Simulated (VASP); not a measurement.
# CdAg (P4mm) in VASP: further runs

One crystal, CdAg, is run at these levels: PBE; tasks: electric field gradients.

Program: VASP 6.6.1. These are calculated values, not measurements. Logs are shortened: lines on timing, memory, paths and dates and some standing lists are left out, and cuts for length are marked.

**1. The cell of the first run**

It takes space group P4mm (No. 99, tetragonal). The conventional cell has a = 3.330 Å, b = 3.330 Å, c = 3.330 Å, α = 90.00°, β = 90.00°, γ = 90.00°. Around Cd (site symmetry 4mm) lie 8 Ag at 2.87 to 2.90 Å. Around Ag (site symmetry 4mm) lie 8 Cd at 2.87 to 2.90 Å.

**2. Electric field gradients, PBE (atom 1 (Cd) moved by [0.0, 0.0, 0.03] A, crystal datasets)**

File INCAR:

```
SYSTEM = CdAg
ALGO = Fast
EDIFF = 1E-8
ENCUT = 520
GGA = PE
ISIF = 2
ISMEAR = -1
LASPH = .TRUE.
LCHARG = .FALSE.
LEFG = .TRUE.
LREAL = .FALSE.
LWAVE = .FALSE.
NBANDS = 18
NELM = 100
PREC = Accurate
SIGMA = 0.03
```

File KPOINTS:

```
k-points
0
G
  10 10 10
  0 0 0
```

File POSCAR:

```
CdAg
1.0
    3.3300000000      0.0000000000      0.0000000000
    0.0000000000      3.3300000000      0.0000000000
    0.0000000000      0.0000000000      3.3300000000
Cd Ag
1 1
Direct
    0.5000000000      0.5000000000      0.5090090090
    0.0000000000      0.0000000000      0.0000000000
```

Potentials or basis: VASP PAW PBE potentials, release 64 (Cd, Ag).

On the command line:

```bash
> cat potpaw_PBE.64/Cd/POTCAR potpaw_PBE.64/Ag/POTCAR > POTCAR
> mpirun -np 1 vasp_std > vasp.out
```

OUTCAR:

```text
SYSTEM = CdAg
   EDIFF = 1E-8
   ENCUT = 520
   GGA = PE
   ISIF = 2
   ISMEAR = -1
   LASPH = .TRUE.
   LREAL = .FALSE.
   NELM = 100
   PREC = Accurate

 ion  position               nearest neighbor table
   1  0.500  0.500  0.509-   2 2.87   2 2.87   2 2.87   2 2.87   2 2.90   2 2.90   2 2.90   2 2.90

   2  0.000  0.000  0.000-   1 2.87   1 2.87   1 2.87   1 2.87   1 2.90   1 2.90   1 2.90   1 2.90

  LATTYP: Found a simple cubic cell.
 ALAT       =     3.3300000000

  Lattice vectors:

 A1 = (   3.3300000000,   0.0000000000,   0.0000000000)
 A2 = (   0.0000000000,   3.3300000000,   0.0000000000)
 A3 = (   0.0000000000,   0.0000000000,   3.3300000000)

Analysis of symmetry for initial positions (statically):
=====================================================================
 Subroutine PRICEL returns:
 Original cell was already a primitive cell.

 Routine SETGRP: Setting up the symmetry group for a
 simple cubic supercell.

 Subroutine GETGRP returns: Found  8 space group operations
 (whereof  8 operations were pure point group operations)
 out of a pool of 48 trial point group operations.

The static configuration has the point symmetry C_4v.

Analysis of symmetry for dynamics (positions and initial velocities):
=====================================================================
 Subroutine PRICEL returns:
 Original cell was already a primitive cell.

 Routine SETGRP: Setting up the symmetry group for a
 simple cubic supercell.

 Subroutine GETGRP returns: Found  8 space group operations
 (whereof  8 operations were pure point group operations)
 out of a pool of 48 trial point group operations.

The dynamic configuration has the point symmetry C_4v.

 Subroutine INISYM returns: Found  8 space group operations
 (whereof  8 operations are pure point group operations),
 and found     1 'primitive' translations

----------------------------------------------------------------------------------------

                                     Primitive cell

  volume of cell :      36.9260

  direct lattice vectors                    reciprocal lattice vectors
     3.330000000  0.000000000  0.000000000     0.300300300  0.000000000  0.000000000
     0.000000000  3.330000000  0.000000000     0.000000000  0.300300300  0.000000000
     0.000000000  0.000000000  3.330000000     0.000000000  0.000000000  0.300300300

  length of vectors
     3.330000000  3.330000000  3.330000000     0.300300300  0.300300300  0.300300300

  position of ions in fractional coordinates (direct lattice)
     0.500000000  0.500000000  0.509009009
     0.000000000  0.000000000  0.000000000

  ion indices of the primitive-cell ions
   primitive index   ion index
                 1           1
                 2           2

----------------------------------------------------------------------------------------

 KPOINTS: k-points

Automatic generation of k-mesh.
 Grid dimensions read from file:
 generate k-points for:   10   10   10

 Generating k-lattice:

  Cartesian coordinates                     Fractional coordinates (reciprocal lattice)
     0.030030030  0.000000000  0.000000000     0.100000000  0.000000000  0.000000000
     0.000000000  0.030030030  0.000000000     0.000000000  0.100000000  0.000000000
     0.000000000  0.000000000  0.030030030     0.000000000  0.000000000  0.100000000

  Length of vectors
     0.030030030  0.030030030  0.030030030

  Shift w.r.t. Gamma in fractional coordinates (k-lattice)
     0.000000000  0.000000000  0.000000000

 Subroutine IBZKPT returns following result:
 ===========================================

 Found    126 irreducible k-points:

 Following reciprocal coordinates:
            Coordinates               Weight
  0.000000  0.000000  0.000000      1.000000
  0.100000  0.000000  0.000000      4.000000
  0.000000  0.000000  0.100000      2.000000
  0.200000  0.000000  0.000000      4.000000
  0.000000  0.000000  0.200000      2.000000
  0.300000  0.000000  0.000000      4.000000
[... 16 lines left out ...]
  0.500000  0.100000  0.000000      4.000000
  0.000000  0.500000  0.100000      4.000000
 [... further k-points ...]
   k-points           NKPTS =    126   k-points in BZ     NKDIM =    126   number of bands    NBANDS=     18
   number of dos      NEDOS =    301   number of ions     NIONS =      2
   total plane-waves  NPLWV =  21952
   dimension x,y,z NGX =    28 NGY =   28 NGZ =   28
   dimension x,y,z NGXF=    56 NGYF=   56 NGZF=   56
   ions per type =               1   1
   NGX,Y,Z   is equivalent  to a cutoff of  13.98, 13.98, 13.98 a.u.
   NGXF,Y,Z  is equivalent  to a cutoff of  27.96, 27.96, 27.96 a.u.
 SYSTEM =  CdAg
   PREC   = accura    normal or accurate (medium, high low for compatibility)
   ISTART =      0    job   : 0-new  1-cont  2-samecut
   ICHARG =      2    charge: 1-file 2-atom 10-const
   ISPIN  =      1    spin polarized calculation?
   LNONCOLLINEAR =      F non collinear calculations
   LSORBIT =      F    spin-orbit coupling
   LASPH  =      T    aspherical Exc in radial PAW
   ENCUT  =  520.0 eV  38.22 Ry    6.18 a.u.   6.19  6.19  6.19*2*pi/ulx,y,z
   NELM   =    100;   NELMIN=  2; NELMDL= -5     # of ELM steps
   EDIFF  = 0.1E-07   stopping-criterion for ELM
   LREAL  =      F    real-space projection
   EDIFFG = 0.1E-06   stopping-criterion for IOM
   NSW    =      0    number of steps for IOM
   IBRION =     -1    ionic relax: 0-MD 1-quasi-New 2-CG
   NFREE  =      0    steps in history (QN), initial steepest desc. (CG)
   ISIF   =      2    stress and relaxation
   ISYM   =      2    0-nonsym 1-usesym 2-fastsym
   POTIM  = 0.5000    time-step for ionic-motion
   TEBEG  =    0.0;   TEEND  =   0.0 temperature during run
   PSTRESS=    0.0 pullay stress
   NELECT =      23.0000    total number of electrons
   NUPDOWN=      -1.0000    fix difference up-down
   EMIN   =  10.00;   EMAX   =-10.00  energy-range for DOS
   EFERMI =   0.00;   METHOD = LEGACY
   ISMEAR =    -1;   SIGMA  =   0.03  broadening in eV -4-tet -1-fermi 0-gaus
   EFERMI_NEDOS =   21; number of points for ismear=-14 and -15
   IALGO  =     68    algorithm
   IMIX   =      4    mixing-type and parameters
     AMIX     =   0.40;   BMIX     =  1.00
     AMIX_MAG =   1.60;   BMIX_MAG =  1.00
  volume/ion in A,a.u.               =      18.46       124.59
  Fermi-wavevector in a.u.,A,eV,Ry     =   1.398105  2.642036 26.595286  1.954698
  Thomas-Fermi vector in A             =   2.521296
   LORBIT       =      0    0 simple, 1 ext, 2 COOP (PROOUT), +10 PAW based schemes
   GGA     = PE    functional components
   LHFCALC =     F    Hartree Fock is set to
   AEXX    =    0.0000 exact exchange contribution
   IVDW    =     0    specifies the selected vdW correction
   LEPSILON=     F    determine dielectric tensor
   LRPA    =     F    only Hartree local field effects (RPA)
 non-spin polarized calculation
 RMM-DIIS sequential band-by-band and
  energy-cutoff  :      520.00
  volume of cell :       36.93
 maximum number of plane-waves:      1021
 NGX is ok and might be reduce to    28
   NGX = 13   NGY = 13   NGZ = 13

 number of electron      22.9999995 magnetization

 Free energy of the ion-electron system (eV)
  ---------------------------------------------------
  ext. energy  EPLUGINS =         0.00000000
  ---------------------------------------------------
  free energy    TOTEN  =        -3.54415353 eV

  energy without entropy =       -3.54208338  energy(sigma->0) =       -3.54311845

 E-fermi :   5.9098     XC(G=0): -11.8369

 val. band max:        5.8530238380   @ k =   0.3000   0.2000   0.4000
 cond. band min:       5.9138656620   @ k =   0.4000   0.4000   0.4000
 fundamental gap:      0.0608418240
 Fermi energy:         5.9097988404

 k-point     1 :       0.0000    0.0000    0.0000
  band No.  band energies     occupation
      1      -3.5966      2.00000
      2      -3.5958      2.00000
      3      -2.9345      2.00000
      4      -2.8919      2.00000
      5      -2.8910      2.00000
      6      -2.8910      2.00000
[... 10 lines left out ...]
     17      16.6500      0.00000
     18      22.7976      0.00000
[... 463 lines left out ...]
 k-point    24 :       0.0000    0.5000    0.1000
  band No.  band energies     occupation
      1      -3.3467      2.00000
      2      -3.0983      2.00000
      3      -3.0621      2.00000
      4      -3.0383      2.00000
      5      -2.8143      2.00000
      6       0.0129      2.00000
[... 10 lines left out ...]
     17      17.3066      0.00000
     18      18.2571      0.00000

 [... further k-points ...]

------------------------ aborting loop because EDIFF is reached ----------------------------------------

  FORCE on cell =-STRESS in cart. coord.  units (eV):
  Direction    XX          YY          ZZ          XY          YZ          ZX
  --------------------------------------------------------------------------------------
  -------------------------------------------------------------------------------------
  Total        1.0739964      1.0739964      1.0660570      0.0000000      0.0000000      0.0000000
  in kB       46.5994420     46.5994420     46.2549594      0.0000000      0.0000000      0.0000000
  external PRESSURE =      46.4846144 kB  Pullay stress =       0.0000000 kB

 VOLUME and BASIS-vectors are now :
 -----------------------------------------------------------------------------
  energy-cutoff  :      520.00
  volume of cell :       36.93
      direct lattice vectors                 reciprocal lattice vectors
     3.330000000  0.000000000  0.000000000     0.300300300  0.000000000  0.000000000
     0.000000000  3.330000000  0.000000000     0.000000000  0.300300300  0.000000000
     0.000000000  0.000000000  3.330000000     0.000000000  0.000000000  0.300300300

 POSITION                                       TOTAL-FORCE (eV/Angst)
 -----------------------------------------------------------------------------------
      1.66500      1.66500      1.69500         0.000000     -0.000000     -0.121493
      0.00000      0.00000      0.00000        -0.000000      0.000000      0.121493
 -----------------------------------------------------------------------------------
    total drift:                                0.000000      0.000000     -0.000073

  FREE ENERGIE OF THE ION-ELECTRON SYSTEM (eV)
  ---------------------------------------------------
  free  energy   TOTEN  =        -3.5441535282 eV

  energy  without entropy=       -3.5420833792  energy(sigma->0) =       -3.54311845

 Electric field gradients (V/A^2)
---------------------------------------------------------------------
 ion       V_xx      V_yy      V_zz      V_xy      V_xz      V_yz
---------------------------------------------------------------------
   1      -0.100    -0.100     0.200    -0.000     0.000     0.000
   2      -0.047    -0.047     0.093    -0.000     0.000    -0.000
---------------------------------------------------------------------

 Electric field gradients after diagonalization (V/A^2)
 (convention: |V_zz| > |V_xx| > |V_yy|)
----------------------------------------------------------------------
 ion       V_xx      V_yy      V_zz     asymmetry (V_yy - V_xx)/ V_zz
----------------------------------------------------------------------
   1      -0.100    -0.100     0.200       0.000
   2      -0.047    -0.047     0.093       0.000
----------------------------------------------------------------------

           NMR quadrupolar parameters

 Cq : quadrupolar parameter    Cq=e*Q*V_zz/h
 eta: asymmetry parameters     (V_yy - V_xx)/ V_zz
 Q  : nuclear electric quadrupole moment in mb (millibarn)
----------------------------------------------------------------------
 ion       Cq(MHz)       eta       Q (mb)
----------------------------------------------------------------------
   1       0.000       0.000       1.000
   2       0.000       0.000       1.000
----------------------------------------------------------------------
```

Wall time 76 s (1 thread of AMD EPYC 7R13 (Zen 3), shared host); peak memory 0.19 GiB.

Results:

| Property | Result |
| --- | --- |
| Free energy | -3.5442 eV |
| Pressure | 4.6 GPa |
| Largest force | 0.121 eV/Å |
| Band gap on the k mesh | none (metal or under the smearing width) |

Forces on the atoms (eV/Å):
```
Cd   0.000  0.000 -0.121
Ag   0.000  0.000  0.121
```

Electric field gradients, principal values (V/Å²):
```tsv
atom	Vxx	Vyy	Vzz
1 Cd	-0.100	-0.100	0.200
2 Ag	-0.047	-0.047	0.093
```

**3. Electric field gradients, PBE (z stretched by -3 % at fixed volume, PAW files)**

File INCAR:

```
SYSTEM = CdAg
PREC     = Accurate       ! precision mode
ENCUT    = 520            ! plane-wave cutoff, eV
EDIFF    = 1E-8           ! SCF threshold, eV
ISMEAR   = -1             ! smearing method
SIGMA    = 0.03           ! smearing width, eV
LREAL    = .False.        ! projectors in reciprocal space
LASPH    = .True.         ! aspherical terms in the spheres
NELM     = 100            ! most SCF steps
ALGO     = Normal         ! electronic algorithm
ISIF     = 2              ! what is computed and relaxed
LWAVE    = .False.        ! write WAVECAR
LCHARG   = .False.        ! write CHGCAR
GGA      = PE             ! functional
LEFG     = .True.       
NBANDS   = 18             ! bands
```

File KPOINTS:

```
regular mesh
0
Gamma
  10 10 10
  0 0 0
```

File POSCAR:

```
CdAg
1.0
    3.3811027298      0.0000000000      0.0000000000
    0.0000000000      3.3811027298      0.0000000000
    0.0000000000      0.0000000000      3.2301000000
Cd Ag
1 1
Direct
    0.5000000000      0.5000000000      0.5000000000
    0.0000000000      0.0000000000      0.0000000000
```

Potentials or basis: VASP PAW PBE potentials, release 64 (Cd, Ag).

On the command line:

```bash
> cat potpaw_PBE.64/Cd/POTCAR potpaw_PBE.64/Ag/POTCAR > POTCAR
> mpirun -np 1 vasp_std > vasp.out
```

OUTCAR:

```text
SYSTEM = CdAg
   PREC = Accurate
   ENCUT = 520
   EDIFF = 1E-8
   ISMEAR = -1
   LREAL = .False.
   LASPH = .True.
   NELM = 100
   ISIF = 2
   GGA = PE

 ion  position               nearest neighbor table
   1  0.500  0.500  0.500-   2 2.89   2 2.89   2 2.89   2 2.89   2 2.89   2 2.89   2 2.89   2 2.89

   2  0.000  0.000  0.000-   1 2.89   1 2.89   1 2.89   1 2.89   1 2.89   1 2.89   1 2.89   1 2.89

  LATTYP: Found a simple tetragonal cell.
 ALAT       =     3.3811027298
 C/A-ratio  =     0.9553392068

  Lattice vectors:

 A1 = (   3.3811027298,   0.0000000000,   0.0000000000)
[... 719 lines left out ...]
  free  energy   TOTEN  =        -3.5521444983 eV

  energy  without entropy=       -3.5512449376  energy(sigma->0) =       -3.55169472

 Electric field gradients (V/A^2)
---------------------------------------------------------------------
 ion       V_xx      V_yy      V_zz      V_xy      V_xz      V_yz
---------------------------------------------------------------------
   1       1.042     1.042    -2.083    -0.000     0.000    -0.000
   2       2.579     2.579    -5.158    -0.000    -0.000    -0.000
---------------------------------------------------------------------

 Electric field gradients after diagonalization (V/A^2)
 (convention: |V_zz| > |V_xx| > |V_yy|)
----------------------------------------------------------------------
 ion       V_xx      V_yy      V_zz     asymmetry (V_yy - V_xx)/ V_zz
----------------------------------------------------------------------
   1       1.042     1.042    -2.083       0.000
   2       2.579     2.579    -5.158       0.000
----------------------------------------------------------------------

           NMR quadrupolar parameters

 Cq : quadrupolar parameter    Cq=e*Q*V_zz/h
 eta: asymmetry parameters     (V_yy - V_xx)/ V_zz
 Q  : nuclear electric quadrupole moment in mb (millibarn)
----------------------------------------------------------------------
 ion       Cq(MHz)       eta       Q (mb)
----------------------------------------------------------------------
   1      -0.005       0.000       1.000
   2      -0.012       0.000       1.000
----------------------------------------------------------------------
```

OSZICAR:

```text
N       E                     dE             d eps       ncg     rms          rms(c)
DAV:   1     0.153116047428E+03    0.15312E+03   -0.11916E+04  4560   0.123E+03
DAV:   2    -0.749092039535E+00   -0.15387E+03   -0.14797E+03  4690   0.312E+02
DAV:   3    -0.387024675365E+01   -0.31212E+01   -0.31143E+01  5076   0.515E+01
DAV:   4    -0.387863857204E+01   -0.83918E-02   -0.83911E-02  4876   0.247E+00
DAV:   5    -0.387870068977E+01   -0.62118E-04   -0.62117E-04  4824   0.225E-01    0.643E+00
DAV:   6    -0.357379872978E+01    0.30490E+00   -0.10195E+00  4670   0.105E+01    0.430E+00
DAV:   7    -0.355639828735E+01    0.17400E-01   -0.29642E-02  4708   0.268E+00    0.260E+00
DAV:   8    -0.355218206405E+01    0.42162E-02   -0.83801E-03  4814   0.927E-01    0.267E-01
DAV:   9    -0.355211703911E+01    0.65025E-04   -0.96233E-04  4684   0.415E-01    0.925E-02
DAV:  10    -0.355214244671E+01   -0.25408E-04   -0.44037E-05  4982   0.791E-02    0.321E-02
DAV:  11    -0.355214476308E+01   -0.23164E-05   -0.86851E-06  4744   0.478E-02    0.380E-03
DAV:  12    -0.355214468084E+01    0.82237E-07   -0.29169E-07  4822   0.586E-03    0.206E-03
DAV:  13    -0.355214451662E+01    0.16422E-06   -0.26166E-08  4666   0.222E-03    0.151E-04
DAV:  14    -0.355214449614E+01    0.20475E-07   -0.21357E-09  2414   0.566E-04    0.942E-05
DAV:  15    -0.355214449830E+01   -0.21537E-08   -0.96120E-11  2378   0.125E-04
   1 F= -.35521445E+01 E0= -.35516947E+01  d E =-.899561E-03
```

stdout:

```text
POSCAR found type information on POSCAR CdAg
 POSCAR found :  2 types and       2 ions
 scaLAPACK will be used
 LDA part: xc-table for (Slater+PW92), standard interpolation
 POSCAR, INCAR and KPOINTS ok, starting setup
 FFT: planning ... GRIDC
 FFT: planning ... GRID_SOFT
 FFT: planning ... GRID
 WAVECAR not read
 entering main loop
ion   1

ion   2
```

Run time: 50 s. Hardware: 1 thread of AMD EPYC 7R13 (Zen 3), shared host; peak memory 0.19 GiB.

What came out:

```yaml
Free_energy: -3.5521 eV
Pressure: 4.6 GPa
Band_gap_on_the_k_mesh: none (metal or under the smearing width)
```

Stress tensor (GPa, compression positive):
```
4.80 0.00 0.00
0.00 4.80 0.00
0.00 0.00 4.34
```

Electric field gradients, principal values (V/Å²):
| atom | Vxx | Vyy | Vzz |
| --- | --- | --- | --- |
| 1 Cd | 1.042 | 1.042 | -2.083 |
| 2 Ag | 2.579 | 2.579 | -5.158 |
